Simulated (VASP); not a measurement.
# NaAl15HO24 (a cell with a defect) in VASP: settings compared

NaAl15HO24 (a cell with a defect) is run at these levels: r2SCAN, LDA; tasks: single point.

Program: VASP 6.6.1. These are calculated values, not measurements. Logs are shortened: lines on timing, memory, paths and dates and some standing lists are left out, and cuts for length are marked.

## Step 1: The cell of the first run

The cell holds a defect, 41 atoms: a = 5.181 Å, b = 10.361 Å, c = 10.361 Å, α = 55.29°, β = 55.29°, γ = 55.29°.

## Step 2: Single point, r2SCAN

The input, POSCAR:

```
NaAl15HO24
1.0
    2.4039417622      1.3879164235      4.3742070937
   -4.8078835245      2.7758328471      8.7484141875
    0.0000000000     -5.5516656942      8.7484141875
Al Na O H
15 1 24 1
Direct
    0.6813624059      0.3371870410      0.3262714106
    0.1454903657      0.0779836284      0.0753868558
    0.3518505348      0.1777181363      0.1726688617
    0.6456854139      0.3251666606      0.8258139822
    0.8435388545      0.4295488147      0.9306672919
    0.1311629976      0.0650261656      0.5869210981
    0.3669150387      0.1678102277      0.6784351356
    0.6501669586      0.8258060784      0.3251061071
    0.8605974194      0.9233805984      0.4293243232
    0.1426301682      0.5744203283      0.0832702048
    0.3416226953      0.6810385932      0.1783938406
    0.6480018752      0.8209737301      0.8279930389
    0.8505077365      0.9230878334      0.9326070255
    0.1592863546      0.5686981287      0.5755825693
    0.3524197485      0.6706861258      0.6832562519
    0.8649010902      0.4383336196      0.4366421086
    0.4407215410      0.0333661520      0.3774960418
    0.9461651751      0.1266203411      0.2798511285
    0.0773754885      0.3736139644      0.2104894480
    0.7516072135      0.2222872149      0.0275828416
    0.3156693681      0.2592146369      0.4602343567
    0.5601505047      0.4725299720      0.1289059458
    0.4458389042      0.0275593167      0.8783811726
    0.9480932831      0.1244866774      0.7769298840
    0.0564045202      0.3715828462      0.7176754569
    0.7568759844      0.2075767908      0.5358650307
    0.2478876804      0.2768931531      0.9718245443
    0.5056419535      0.4770069938      0.6529760045
    0.4154316040      0.5329373339      0.3765659858
    0.9467086657      0.6547621988      0.2535921446
    0.0560961529      0.8826844855      0.2239175774
    0.7453577847      0.7241521144      0.0307357945
    0.2532648443      0.7795884581      0.4741725698
    0.5556391532      0.9777485351      0.1254671998
    0.4424120131      0.5293857001      0.8826673874
    0.9264356351      0.6273472106      0.7837341853
    0.0533843505      0.8692747809      0.7280284802
    0.7506382690      0.7223992000      0.5294154152
    0.2537777633      0.7851252892      0.9658491048
    0.5551516394      0.9644970528      0.6306516032
    0.4235448959      0.2025463667      0.3810050911
```

The input, INCAR.step1:

```
SYSTEM = NaAl15HO24
PREC = Accurate
ENCUT = 580
ISMEAR = -1
SIGMA = 0.01
LREAL = Auto
LASPH = .True.
NELM = 120
NELECT = 198.0
NBANDS = 124
GGA = PE
ALGO = Normal
EDIFF = 1E-5
LWAVE = .True.
LCHARG = .False.
GGA_COMPAT = .False.
```

The input, INCAR.step2:

```
SYSTEM = NaAl15HO24
PREC = Accurate
ENCUT = 580
EDIFF = 1E-6
ISMEAR = -1
SIGMA = 0.01
LREAL = Auto
LASPH = .True.
NELM = 120
ALGO = Normal
ISIF = 2
LWAVE = .False.
LCHARG = .False.
METAGGA = R2SCAN
LMIXTAU = .True.
NELECT = 198.0
NBANDS = 124
ISTART = 1
GGA_COMPAT = .False.
```

The input, KPOINTS:

```
Automatic mesh
0
Gamma
  1 1 1
  0.25 0.25 0.25
```

Potentials or basis: VASP PAW PBE potentials, release 64 (Al, Na_pv, O, H).

Started as:

```bash
> cat potpaw_PBE.64/Al/POTCAR potpaw_PBE.64/Na_pv/POTCAR potpaw_PBE.64/O/POTCAR potpaw_PBE.64/H/POTCAR > POTCAR
> cp INCAR.step1 INCAR
> mpirun -np 1 vasp_std > vasp.out
> cp INCAR.step2 INCAR
> mpirun -np 1 vasp_std > vasp.out
```

OUTCAR:

```text
SYSTEM = NaAl15HO24
   PREC = Accurate
   ENCUT = 580
   EDIFF = 1E-6
   ISMEAR = -1
   LREAL = Auto
   LASPH = .True.
   NELM = 120
   ISIF = 2
   METAGGA = R2SCAN
   NELECT = 198.0
   ISTART = 1

 ion  position               nearest neighbor table
   1  0.681  0.337  0.326-  19 1.83  29 1.87  21 1.91  26 1.93  22 1.93  18 1.98  41 2.10  16 2.65
                             3 2.74  11 2.80   7 2.87  10 3.30   5 3.31
   2  0.145  0.078  0.075-  31 1.84  20 1.86  23 1.88  27 1.94  18 1.99  34 2.00   3 2.63   5 2.82
                            13 2.82   9 2.83  11 3.25   7 3.25   3 3.26
   3  0.352  0.178  0.173-  19 1.81  20 1.87  17 1.91  34 1.93  18 1.97  27 1.97   2 2.63   1 2.74
                             4 2.78   8 2.83   2 3.26  10 3.27   6 3.36
   4  0.646  0.325  0.826-  28 1.78  27 1.88  24 1.90  25 1.96  20 1.98  35 2.03   5 2.70  15 2.77
                             3 2.78   7 2.89   5 3.27  13 3.28
   5  0.844  0.430  0.931-  36 1.85  22 1.85  27 1.88  35 1.94  20 2.00  25 2.10   4 2.70  10 2.81
                             2 2.82  14 2.84  12 3.20   4 3.27   1 3.31
   6  0.131  0.065  0.587-  26 1.80  37 1.82  17 1.91  24 1.94  40 2.03  41 2.05  21 2.11   7 2.73
                            13 2.76   9 2.91  16 2.97   7 3.13  15 3.21   3 3.36
   7  0.367  0.168  0.678-  26 1.81  23 1.85  25 1.89  40 1.98  24 2.00  21 2.01   6 2.73  12 2.78
                             1 2.87   4 2.89   6 3.13   2 3.25  14 3.27
   8  0.650  0.826  0.325-  30 1.77  33 1.87  34 1.89  38 1.98  31 2.02  17 2.02   9 2.69  11 2.77
                             3 2.83  15 2.87  13 3.22   9 3.23
   9  0.861  0.923  0.429-  33 1.85  40 1.88  18 1.90  31 1.95  38 1.99  17 2.03   8 2.69   2 2.83
                            14 2.84   6 2.91   8 3.23  12 3.25
  10  0.143  0.574  0.083-  19 1.83  30 1.87  35 1.89  32 1.90  22 2.00  39 2.05  11 2.64  13 2.80
                             5 2.81  16 2.81   3 3.27  15 3.28  11 3.28   1 3.30
  11  0.342  0.681  0.178-  29 1.83  30 1.86  32 1.89  31 1.89  22 2.01  39 2.02  10 2.64   8 2.77
                             1 2.80  12 2.80  14 3.25   2 3.25  10 3.28
  12  0.648  0.821  0.828-  39 1.81  36 1.82  40 1.86  37 1.97  32 1.98  23 2.01  13 2.69   7 2.78
                            11 2.80  15 2.82   5 3.20   9 3.25  13 3.25
  13  0.851  0.923  0.933-  39 1.84  34 1.86  24 1.91  32 1.96  23 1.99  37 2.01  12 2.69   6 2.76
                            10 2.80   2 2.82   8 3.22  12 3.25   4 3.28
  14  0.159  0.569  0.576-  29 1.83  25 1.88  28 1.90  38 1.92  33 2.03  36 2.04  15 2.68  16 2.80
                             9 2.84   5 2.84  11 3.25   7 3.27  15 3.29
  15  0.352  0.671  0.683-  28 1.84  37 1.87  35 1.87  38 1.90  33 2.01  36 2.03  14 2.68   4 2.77
                            12 2.82   8 2.87   6 3.21  10 3.28  14 3.29
  16  0.865  0.438  0.437-  28 2.02  30 2.03  21 2.04  29 2.26  26 2.27  19 2.27   1 2.65  14 2.80
                            10 2.81   6 2.97
  17  0.441  0.033  0.377-   6 1.91   3 1.91   8 2.02   9 2.03
  18  0.946  0.127  0.280-   9 1.90   3 1.97   1 1.98   2 1.99
  19  0.077  0.374  0.210-   3 1.81  10 1.83   1 1.83  16 2.27
  20  0.752  0.222  0.028-   2 1.86   3 1.87   4 1.98   5 2.00
  21  0.316  0.259  0.460-  41 0.99   1 1.91   7 2.01  16 2.04   6 2.11
  22  0.560  0.473  0.129-   5 1.85   1 1.93  10 2.00  11 2.01
[... 230 lines left out ...]
   IMIX   =      4    mixing-type and parameters
     AMIX     =   0.40;   BMIX     =  1.00
     AMIX_MAG =   1.60;   BMIX_MAG =  1.00
  volume/ion in A,a.u.               =       8.54        57.65
  Fermi-wavevector in a.u.,A,eV,Ry     =   1.353622  2.557974 24.929839  1.832291
  Thomas-Fermi vector in A             =   2.480862
   LORBIT       =      0    0 simple, 1 ext, 2 COOP (PROOUT), +10 PAW based schemes
   METAGGA = R2SCAN    functional components
   LHFCALC =     F    Hartree Fock is set to
   AEXX    =    0.0000 exact exchange contribution
   IVDW    =     0    specifies the selected vdW correction
   LEPSILON=     F    determine dielectric tensor
   LRPA    =     F    only Hartree local field effects (RPA)
 non-spin polarized calculation
  energy-cutoff  :      580.00
  volume of cell :      350.27
 maximum number of plane-waves:     11107
 NGX is ok and might be reduce to    40
   NGX = 21   NGY = 41   NGZ = 41

 number of electron     197.9999999 magnetization

 Free energy of the ion-electron system (eV)
  ---------------------------------------------------
  ext. energy  EPLUGINS =         0.00000000
  ---------------------------------------------------
  free energy    TOTEN  =      -372.40126997 eV

  energy without entropy =     -372.40126997  energy(sigma->0) =     -372.40126997

 E-fermi :   5.9593     XC(G=0): -12.1149

 val. band max:        5.7006158141   @ k =   0.2500   0.2500   0.2500
 cond. band min:      12.7918415845   @ k =   0.2500   0.2500   0.2500
 fundamental gap:      7.0912257704
 Fermi energy:         5.9592542467

 k-point     1 :       0.2500    0.2500    0.2500
  band No.  band energies     occupation
      1     -15.5968      2.00000
      2     -15.0287      2.00000
      3     -14.9795      2.00000
      4     -14.7796      2.00000
      5     -14.3365      2.00000
      6     -13.8162      2.00000
[... 103 lines left out ...]
    110      16.0971      0.00000
    111      16.1926      0.00000
 [bands above 111 left out]

------------------------ aborting loop because EDIFF is reached ----------------------------------------

  FORCE on cell =-STRESS in cart. coord.  units (eV):
  Direction    XX          YY          ZZ          XY          YZ          ZX
  --------------------------------------------------------------------------------------
  -------------------------------------------------------------------------------------
  Total        8.0299917     10.7212719      7.4810824     -0.9444905      2.9264837      0.1006920
  in kB       36.7305846     49.0409704     34.2197773     -4.3202643     13.3862476      0.4605826
  external PRESSURE =      39.9971108 kB  Pullay stress =       0.0000000 kB

 VOLUME and BASIS-vectors are now :
 -----------------------------------------------------------------------------
  energy-cutoff  :      580.00
  volume of cell :      350.27
      direct lattice vectors                 reciprocal lattice vectors
     2.403941762  1.387916424  4.374207094     0.207991728  0.120084080  0.076204287
    -4.807883525  2.775832847  8.748414187    -0.103995864  0.060042040  0.038102144
     0.000000000 -5.551665694  8.748414187    -0.000000000 -0.120084080  0.038102144

 POSITION                                       TOTAL-FORCE (eV/Angst)
 -----------------------------------------------------------------------------------
      0.01680      0.07030      8.78463        -0.035334     -0.016391      0.038051
     -0.02519     -0.00012      1.97815         0.004006      0.013621      0.035722
     -0.00862      0.02306      4.60440        -0.008665      0.009649     -0.047097
     -0.01117     -2.78588     12.89362        -0.013748      0.043532      0.005527
     -0.03740     -2.80364     15.58955        -0.036669     -0.011334     -0.026563
      0.00267     -2.89584      6.27724        -0.019654      0.005585      0.038396
[... 33 lines left out ...]
     -3.30264     -0.05338     16.38337        -0.028322      0.030173      0.027149
      0.04436     -0.96513      6.95782        -0.238178     -0.142141      0.232208
 -----------------------------------------------------------------------------------
    total drift:                               -0.006349     -0.022328     -0.006211

  FREE ENERGIE OF THE ION-ELECTRON SYSTEM (eV)
  ---------------------------------------------------
  free  energy   TOTEN  =      -372.4012699683 eV

  energy  without entropy=     -372.4012699683  energy(sigma->0) =     -372.40126997
```

OUTCAR.step1:

```text
SYSTEM = NaAl15HO24
   PREC = Accurate
   ENCUT = 580
   ISMEAR = -1
   LREAL = Auto
   LASPH = .True.
   NELM = 120
[... 451 lines left out ...]
      0.00267     -2.89584      6.27724         0.002504      0.002350      0.002304
[... 33 lines left out ...]
     -3.30264     -0.05338     16.38337         0.001257      0.015915     -0.014449
      0.04436     -0.96513      6.95782         0.026327      0.040170     -0.069329
 -----------------------------------------------------------------------------------
    total drift:                               -0.003521     -0.004222     -0.005549

  FREE ENERGIE OF THE ION-ELECTRON SYSTEM (eV)
  ---------------------------------------------------
  free  energy   TOTEN  =      -287.3538123870 eV

  energy  without entropy=     -287.3538123870  energy(sigma->0) =     -287.35381239
```

OSZICAR.step1:

```text
N       E                     dE             d eps       ncg     rms          rms(c)
DAV:   1     0.146924459367E+04    0.14692E+04   -0.10990E+05   248   0.172E+03
DAV:   2    -0.187162022636E+03   -0.16564E+04   -0.15988E+04   304   0.381E+02
DAV:   3    -0.318577477181E+03   -0.13142E+03   -0.13029E+03   284   0.121E+02
DAV:   4    -0.321875604517E+03   -0.32981E+01   -0.32855E+01   304   0.204E+01
DAV:   5    -0.321954422447E+03   -0.78818E-01   -0.78675E-01   296   0.323E+00    0.359E+01
DAV:   6    -0.286966248940E+03    0.34988E+02   -0.14686E+02   304   0.437E+01    0.120E+01
DAV:   7    -0.287339282211E+03   -0.37303E+00   -0.71115E+00   312   0.836E+00    0.694E+00
DAV:   8    -0.287332152912E+03    0.71293E-02   -0.54298E-01   288   0.302E+00    0.230E+00
DAV:   9    -0.287347493071E+03   -0.15340E-01   -0.10905E-01   312   0.157E+00    0.599E-01
DAV:  10    -0.287355650357E+03   -0.81573E-02   -0.87732E-02   296   0.114E+00    0.493E-01
DAV:  11    -0.287353393897E+03    0.22565E-02   -0.15265E-02   280   0.525E-01    0.214E-01
DAV:  12    -0.287353850840E+03   -0.45694E-03   -0.49229E-03   304   0.231E-01    0.727E-02
DAV:  13    -0.287353812505E+03    0.38335E-04   -0.51216E-04   296   0.104E-01    0.249E-02
DAV:  14    -0.287353812649E+03   -0.14446E-06   -0.18176E-04   280   0.463E-02    0.143E-02
DAV:  15    -0.287353812387E+03    0.26235E-06   -0.93913E-06   168   0.143E-02
   1 F= -.28735381E+03 E0= -.28735381E+03  d E =-.660775E-12
```

Run time: 14 min. Hardware: 1 thread of Intel Xeon Platinum 8488C (Sapphire Rapids), shared host; peak memory 0.73 GiB.

What came out:

```
Free energy   : -372.4013 eV
Largest force : 0.362 eV/Å
```

Forces on the atoms (eV/Å):
```
Al  -0.035 -0.016  0.038
Al   0.004  0.014  0.036
Al  -0.009  0.010 -0.047
Al  -0.014  0.044  0.006
Al  -0.037 -0.011 -0.027
Al  -0.020  0.006  0.038
Al  -0.041  0.006 -0.034
Al   0.039 -0.008 -0.004
Al   0.040  0.001 -0.059
Al  -0.006 -0.043  0.046
Al   0.004 -0.047 -0.054
Al   0.015 -0.015  0.016
Al   0.005 -0.006 -0.041
Al   0.042  0.019  0.038
Al   0.033 -0.004 -0.067
Na   0.005 -0.020 -0.097
O    0.043 -0.002 -0.003
O    0.047  0.031  0.004
O    0.013 -0.020 -0.082
O   -0.018  0.013 -0.005
O    0.319  0.095 -0.121
O   -0.028  0.045  0.006
O    0.032  0.016 -0.009
O    0.045  0.015 -0.029
O   -0.015 -0.042  0.011
O    0.050 -0.029 -0.062
O    0.020 -0.055  0.023
O   -0.111 -0.097  0.090
O    0.004  0.035 -0.045
O   -0.008  0.145  0.103
O   -0.022 -0.025  0.010
O   -0.036  0.041  0.003
O   -0.030 -0.016 -0.005
O   -0.039  0.003  0.007
O    0.037  0.008  0.009
O    0.006 -0.008  0.020
O   -0.042  0.008  0.006
O   -0.029  0.033  0.008
O    0.003 -0.009  0.012
O   -0.028  0.030  0.027
H   -0.238 -0.142  0.232
```

Levels at points of the mesh, in eV from the Fermi level:
| k point | band 96 | band 97 | band 98 | band 99 | band 100 | band 101 | band 102 | band 103 |
| --- | --- | --- | --- | --- | --- | --- | --- | --- |
| (0.25, 0.25, 0.25) | -0.84 | -0.77 | -0.48 | -0.26 | 6.83 | 8.86 | 9.27 | 9.35 |

Caveat: the k points lie up to 1.22 Å⁻¹ apart; the cell carries a net charge on a neutralising background, which shifts energy and pressure; the cell is charged against a uniform background, so pressure and absolute levels hang on convention; the PAW data sets were made with another functional, which shifts forces and pressure a little.

[end of part 1 of 2]
